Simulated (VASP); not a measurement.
Here is the system:

```yaml
crystal:
  lattice:
    - [0.00000, 2.99495, 2.99495]
    - [2.99495, 0.00000, 2.99495]
    - [2.99495, 2.99495, 0.00000]
  atoms:
    - { symbol: Li, position: [0.25000, 0.25000, 0.25000] }
    - { symbol: Li, position: [0.75000, 0.75000, 0.75000] }
    - { symbol: Se, position: [0.00000, 0.00000, 0.00000] }
```

Calculation: revTPSS meta-GGA, VASP's PBE PAW potentials (set 64) (plane waves; VASP). Numerical set-up: 520 eV cut-off, 7×7×7 Γ-centred mesh, Gaussian smearing of 0.050 eV, potentials Li_sv Se.

Q: Give the energy at these volumes per atom, relative to the lowest: 16.60, 17.12, 17.65, 18.18, 18.71 Å³.

A: 11.5, 3.6, 0.0, 0.0, 3.4 meV/atom. A third-order Birch-Murnaghan fit gives B0 = 35.8 GPa.

Measured: a 6.002 Å (computed value off by -0.2 %), as given by Syrotyuk et al., Condensed Matter Physics (2015), arXiv:1510.06546. The calculation is for a static lattice, while the measured a holds thermal and zero-point effects, which are part of the difference.

The compound is Li2Se in the antifluorite structure. It was relaxed first.
